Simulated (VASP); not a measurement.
# RbBiO3 (Pm-3m) in VASP: notebook

Runs on RbBiO3. Level: PBEsol. Tasks: single point.

Program: VASP 6.6.1. These are calculated values, not measurements. Logs are shortened: lines on timing, memory, paths and dates and some standing lists are left out, and cuts for length are marked.

## (1) The cell of the first run

It takes space group Pm-3m (No. 221, cubic). The conventional cell has a = 4.260 Å, b = 4.260 Å, c = 4.260 Å, α = 90.00°, β = 90.00°, γ = 90.00°. Within 4.0 Å of Rb (site symmetry m-3m) lie 12 O at 3.01 Å and 8 Bi at 3.69 Å. Bi (site symmetry m-3m) has 6 O at 2.13 Å within 2.8 Å. Within 2.8 Å of O (site symmetry 4/mmm) lie 2 Bi at 2.13 Å.

## (2) Single point, PBEsol

INCAR reads:

```
SYSTEM = RbBiO3
ALGO = Normal
EDIFF = 1E-6
ENCUT = 600
GGA = PS
GGA_COMPAT = .FALSE.
ISIF = 2
ISMEAR = -1
LASPH = .TRUE.
LCHARG = .FALSE.
LREAL = .FALSE.
LWAVE = .FALSE.
NBANDS = 29
NELM = 120
PREC = Accurate
SIGMA = 0.1
```

KPOINTS reads:

```
k-points
0
G
  7 7 7
  0 0 0
```

POSCAR reads:

```
RbBiO3
1.0
    4.2598220000      0.0000000000      0.0000000000
    0.0000000000      4.2598220000      0.0000000000
    0.0000000000      0.0000000000      4.2598220000
Rb Bi O
1 1 3
Direct
    0.0000000000      0.0000000000      0.0000000000
    0.5000000000      0.5000000000      0.5000000000
    0.5000000000      0.5000000000      0.0000000000
    0.5000000000      0.0000000000      0.5000000000
    0.0000000000      0.5000000000      0.5000000000
```

Potentials or basis: VASP PAW PBE potentials, release 64 (Rb_sv, Bi_d, O).

Started as:

```bash
$ cat potpaw_PBE.64/Rb_sv/POTCAR potpaw_PBE.64/Bi_d/POTCAR potpaw_PBE.64/O/POTCAR > POTCAR
$ mpirun -np 1 vasp_std > vasp.out
```

OUTCAR:

```text
SYSTEM = RbBiO3
   EDIFF = 1E-6
   ENCUT = 600
   GGA = PS
   ISIF = 2
   ISMEAR = -1
   LASPH = .TRUE.
   LREAL = .FALSE.
   NELM = 120
   PREC = Accurate

 ion  position               nearest neighbor table
   1  0.000  0.000  0.000-   3 3.01   4 3.01   5 3.01   4 3.01   5 3.01   3 3.01   5 3.01   5 3.01
                             3 3.01   4 3.01   4 3.01   3 3.01   2 3.69   2 3.69   2 3.69   2 3.69
   2  0.500  0.500  0.500-   3 2.13   4 2.13   5 2.13   3 2.13   4 2.13   5 2.13   1 3.69   1 3.69
                             1 3.69   1 3.69   1 3.69   1 3.69   1 3.69   1 3.69
   3  0.500  0.500  0.000-   2 2.13   2 2.13   1 3.01   1 3.01   1 3.01   1 3.01
   4  0.500  0.000  0.500-   2 2.13   2 2.13   1 3.01   1 3.01   1 3.01   1 3.01
   5  0.000  0.500  0.500-   2 2.13   2 2.13   1 3.01   1 3.01   1 3.01   1 3.01

  LATTYP: Found a simple cubic cell.
 ALAT       =     4.2598220000

  Lattice vectors:

 A1 = (   4.2598220000,   0.0000000000,   0.0000000000)
 A2 = (   0.0000000000,   4.2598220000,   0.0000000000)
 A3 = (   0.0000000000,   0.0000000000,   4.2598220000)

Analysis of symmetry for initial positions (statically):
=====================================================================
 Subroutine PRICEL returns:
 Original cell was already a primitive cell.

 Routine SETGRP: Setting up the symmetry group for a
 simple cubic supercell.

 Subroutine GETGRP returns: Found 48 space group operations
 (whereof 48 operations were pure point group operations)
 out of a pool of 48 trial point group operations.

The static configuration has the point symmetry O_h .

Analysis of symmetry for dynamics (positions and initial velocities):
=====================================================================
 Subroutine PRICEL returns:
 Original cell was already a primitive cell.

 Routine SETGRP: Setting up the symmetry group for a
 simple cubic supercell.

 Subroutine GETGRP returns: Found 48 space group operations
 (whereof 48 operations were pure point group operations)
 out of a pool of 48 trial point group operations.

The dynamic configuration has the point symmetry O_h .

 Subroutine INISYM returns: Found 48 space group operations
 (whereof 48 operations are pure point group operations),
 and found     1 'primitive' translations

----------------------------------------------------------------------------------------

                                     Primitive cell

  volume of cell :      77.2991

  direct lattice vectors                    reciprocal lattice vectors
     4.259822000  0.000000000  0.000000000     0.234751593  0.000000000  0.000000000
     0.000000000  4.259822000  0.000000000     0.000000000  0.234751593  0.000000000
     0.000000000  0.000000000  4.259822000     0.000000000  0.000000000  0.234751593

  length of vectors
     4.259822000  4.259822000  4.259822000     0.234751593  0.234751593  0.234751593

  position of ions in fractional coordinates (direct lattice)
     0.000000000  0.000000000  0.000000000
     0.500000000  0.500000000  0.500000000
     0.500000000  0.500000000  0.000000000
     0.500000000  0.000000000  0.500000000
     0.000000000  0.500000000  0.500000000

  ion indices of the primitive-cell ions
   primitive index   ion index
                 1           1
                 2           2
                 3           3
                 4           4
                 5           5

----------------------------------------------------------------------------------------

 KPOINTS: k-points

Automatic generation of k-mesh.
 Grid dimensions read from file:
 generate k-points for:    7    7    7

 Generating k-lattice:

  Cartesian coordinates                     Fractional coordinates (reciprocal lattice)
     0.033535942  0.000000000  0.000000000     0.142857143  0.000000000  0.000000000
     0.000000000  0.033535942  0.000000000     0.000000000  0.142857143  0.000000000
     0.000000000  0.000000000  0.033535942     0.000000000  0.000000000  0.142857143

  Length of vectors
     0.033535942  0.033535942  0.033535942

  Shift w.r.t. Gamma in fractional coordinates (k-lattice)
     0.000000000  0.000000000  0.000000000

 Subroutine IBZKPT returns following result:
 ===========================================

 Found     20 irreducible k-points:

 Following reciprocal coordinates:
            Coordinates               Weight
  0.000000  0.000000  0.000000      1.000000
  0.142857  0.000000  0.000000      6.000000
  0.285714  0.000000  0.000000      6.000000
  0.428571  0.000000  0.000000      6.000000
  0.142857  0.142857  0.000000     12.000000
  0.285714  0.142857  0.000000     24.000000
[... 12 lines left out ...]
  0.428571  0.428571  0.285714     24.000000
  0.428571  0.428571  0.428571      8.000000
   k-points           NKPTS =     20   k-points in BZ     NKDIM =     20   number of bands    NBANDS=     29
   number of dos      NEDOS =    301   number of ions     NIONS =      5
   total plane-waves  NPLWV =  46656
   dimension x,y,z NGX =    36 NGY =   36 NGZ =   36
   dimension x,y,z NGXF=    72 NGYF=   72 NGZF=   72
   ions per type =               1   1   3
   NGX,Y,Z   is equivalent  to a cutoff of  14.05, 14.05, 14.05 a.u.
   NGXF,Y,Z  is equivalent  to a cutoff of  28.10, 28.10, 28.10 a.u.
 SYSTEM =  RbBiO3
   PREC   = accura    normal or accurate (medium, high low for compatibility)
   ISTART =      0    job   : 0-new  1-cont  2-samecut
   ICHARG =      2    charge: 1-file 2-atom 10-const
   ISPIN  =      1    spin polarized calculation?
   LNONCOLLINEAR =      F non collinear calculations
   LSORBIT =      F    spin-orbit coupling
   LASPH  =      T    aspherical Exc in radial PAW
   ENCUT  =  600.0 eV  44.10 Ry    6.64 a.u.   8.51  8.51  8.51*2*pi/ulx,y,z
   NELM   =    120;   NELMIN=  2; NELMDL= -5     # of ELM steps
   EDIFF  = 0.1E-05   stopping-criterion for ELM
   LREAL  =      F    real-space projection
   EDIFFG = 0.1E-04   stopping-criterion for IOM
   NSW    =      0    number of steps for IOM
   IBRION =     -1    ionic relax: 0-MD 1-quasi-New 2-CG
   NFREE  =      0    steps in history (QN), initial steepest desc. (CG)
   ISIF   =      2    stress and relaxation
   ISYM   =      2    0-nonsym 1-usesym 2-fastsym
   POTIM  = 0.5000    time-step for ionic-motion
   TEBEG  =    0.0;   TEEND  =   0.0 temperature during run
   PSTRESS=    0.0 pullay stress
   NELECT =      42.0000    total number of electrons
   NUPDOWN=      -1.0000    fix difference up-down
   EMIN   =  10.00;   EMAX   =-10.00  energy-range for DOS
   EFERMI =   0.00;   METHOD = LEGACY
   ISMEAR =    -1;   SIGMA  =   0.10  broadening in eV -4-tet -1-fermi 0-gaus
   EFERMI_NEDOS =   21; number of points for ismear=-14 and -15
   IALGO  =     38    algorithm
   IMIX   =      4    mixing-type and parameters
     AMIX     =   0.40;   BMIX     =  1.00
     AMIX_MAG =   1.60;   BMIX_MAG =  1.00
  volume/ion in A,a.u.               =      15.46       104.33
  Fermi-wavevector in a.u.,A,eV,Ry     =   1.335877  2.524442 24.280513  1.784567
  Thomas-Fermi vector in A             =   2.464547
   LORBIT       =      0    0 simple, 1 ext, 2 COOP (PROOUT), +10 PAW based schemes
   GGA     = PS    functional components
   LHFCALC =     F    Hartree Fock is set to
   AEXX    =    0.0000 exact exchange contribution
   IVDW    =     0    specifies the selected vdW correction
   LEPSILON=     F    determine dielectric tensor
   LRPA    =     F    only Hartree local field effects (RPA)
 non-spin polarized calculation
  energy-cutoff  :      600.00
  volume of cell :       77.30
 maximum number of plane-waves:      2602
 NGX is ok and might be reduce to    36
   NGX = 17   NGY = 17   NGZ = 17

 number of electron      42.0000027 magnetization

 Free energy of the ion-electron system (eV)
  ---------------------------------------------------
  ext. energy  EPLUGINS =         0.00000000
  ---------------------------------------------------
  free energy    TOTEN  =       -26.51380009 eV

  energy without entropy =      -26.45589416  energy(sigma->0) =      -26.48484713

 E-fermi :   2.6693     XC(G=0): -10.5640

 val. band max:        2.6191876486   @ k =   0.4286   0.4286   0.4286
 cond. band min:       2.7358427068   @ k =   0.2857   0.0000   0.0000
 fundamental gap:      0.1166550582
 Fermi energy:         2.6692575794

 k-point     1 :       0.0000    0.0000    0.0000
  band No.  band energies     occupation
      1     -20.9974      2.00000
      2     -19.7354      2.00000
      3     -19.7354      2.00000
      4     -19.1336      2.00000
      5     -19.1336      2.00000
      6     -19.1336      2.00000
[... 21 lines left out ...]
     28      12.3804      0.00000
     29      13.5756      0.00000

 k-point     2 :       0.1429    0.0000    0.0000
  band No.  band energies     occupation
      1     -20.9906      2.00000
      2     -19.7351      2.00000
      3     -19.6956      2.00000
      4     -19.1360      2.00000
      5     -19.1360      2.00000
      6     -19.1335      2.00000
[... 21 lines left out ...]
     28      12.4730      0.00000
     29      13.2688      0.00000

 k-point     3 :       0.2857    0.0000    0.0000
  band No.  band energies     occupation
      1     -20.9752      2.00000
      2     -19.7345      2.00000
      3     -19.6044      2.00000
      4     -19.1414      2.00000
      5     -19.1414      2.00000
      6     -19.1334      2.00000
[... 21 lines left out ...]
     28      12.5782      0.00000
     29      12.7178      0.00000

 k-point     4 :       0.4286    0.0000    0.0000
  band No.  band energies     occupation
      1     -20.9628      2.00000
      2     -19.7341      2.00000
      3     -19.5294      2.00000
      4     -19.1457      2.00000
      5     -19.1457      2.00000
      6     -19.1332      2.00000
[... 21 lines left out ...]
     28      12.9732      0.00000
     29      13.0242      0.00000

 k-point     5 :       0.1429    0.1429    0.0000
  band No.  band energies     occupation
      1     -20.9843      2.00000
      2     -19.7154      2.00000
      3     -19.6747      2.00000
      4     -19.1382      2.00000
      5     -19.1360      2.00000
      6     -19.1359      2.00000
[... 21 lines left out ...]
     28      12.6069      0.00000
     29      12.9487      0.00000
[... 382 lines left out ...]
     28      12.9391      0.00000
     29      13.8132      0.00000

 k-point    18 :       0.4286    0.2857    0.2857
  band No.  band energies     occupation
      1     -20.9375      2.00000
      2     -19.5260      2.00000
      3     -19.4413      2.00000
      4     -19.1536      2.00000
      5     -19.1508      2.00000
      6     -19.1486      2.00000
[... 21 lines left out ...]
     28      13.3679      0.00000
     29      13.9106      0.00000

 k-point    19 :       0.4286    0.4286    0.2857
  band No.  band energies     occupation
      1     -20.9304      2.00000
      2     -19.4847      2.00000
      3     -19.3942      2.00000
      4     -19.1562      2.00000
      5     -19.1534      2.00000
      6     -19.1527      2.00000
[... 21 lines left out ...]
     28      13.9732      0.00000
     29      13.9956      0.00000

 k-point    20 :       0.4286    0.4286    0.4286
  band No.  band energies     occupation
      1     -20.9233      2.00000
      2     -19.3940      2.00000
      3     -19.3940      2.00000
      4     -19.1580      2.00000
      5     -19.1580      2.00000
      6     -19.1571      2.00000
[... 21 lines left out ...]
     28      14.1091      0.00000
     29      14.1105      0.00000

------------------------ aborting loop because EDIFF is reached ----------------------------------------

  FORCE on cell =-STRESS in cart. coord.  units (eV):
  Direction    XX          YY          ZZ          XY          YZ          ZX
  --------------------------------------------------------------------------------------
  -------------------------------------------------------------------------------------
  Total       -0.2509344     -0.2509344     -0.2509344     -0.0000000     -0.0000000     -0.0000000
  in kB       -5.2011142     -5.2011142     -5.2011142     -0.0000000     -0.0000000     -0.0000000
  external PRESSURE =      -5.2011142 kB  Pullay stress =       0.0000000 kB

 VOLUME and BASIS-vectors are now :
 -----------------------------------------------------------------------------
  energy-cutoff  :      600.00
  volume of cell :       77.30
      direct lattice vectors                 reciprocal lattice vectors
     4.259822000  0.000000000  0.000000000     0.234751593  0.000000000  0.000000000
     0.000000000  4.259822000  0.000000000     0.000000000  0.234751593  0.000000000
     0.000000000  0.000000000  4.259822000     0.000000000  0.000000000  0.234751593

 POSITION                                       TOTAL-FORCE (eV/Angst)
 -----------------------------------------------------------------------------------
      0.00000      0.00000      0.00000         0.000000      0.000000      0.000000
      2.12991      2.12991      2.12991         0.000000      0.000000      0.000000
      2.12991      2.12991      0.00000         0.000000      0.000000      0.000000
      2.12991      0.00000      2.12991         0.000000      0.000000      0.000000
      0.00000      2.12991      2.12991         0.000000      0.000000      0.000000
 -----------------------------------------------------------------------------------
    total drift:                                0.000000      0.000000      0.000000

  FREE ENERGIE OF THE ION-ELECTRON SYSTEM (eV)
  ---------------------------------------------------
  free  energy   TOTEN  =       -26.5138000924 eV

  energy  without entropy=      -26.4558941613  energy(sigma->0) =      -26.48484713
```

Run time: 24 s. Hardware: 1 thread of Intel Xeon (Emerald Rapids), shared host; peak memory 0.23 GiB.

Results:

- Free energy: -26.5138 eV
- Pressure: -0.5 GPa
- Band gap on the k mesh: zero (bands 21 and 22 overlap by 0.68 eV)

Caveat: the PAW data sets were made with another functional, which shifts forces and pressure a little; spin-orbit coupling is left out, which moves the levels of the heavy elements.

(Continued in part 2 of 2.)

The gap in the log of VASP goes by the Fermi energy; the results here count the filled bands.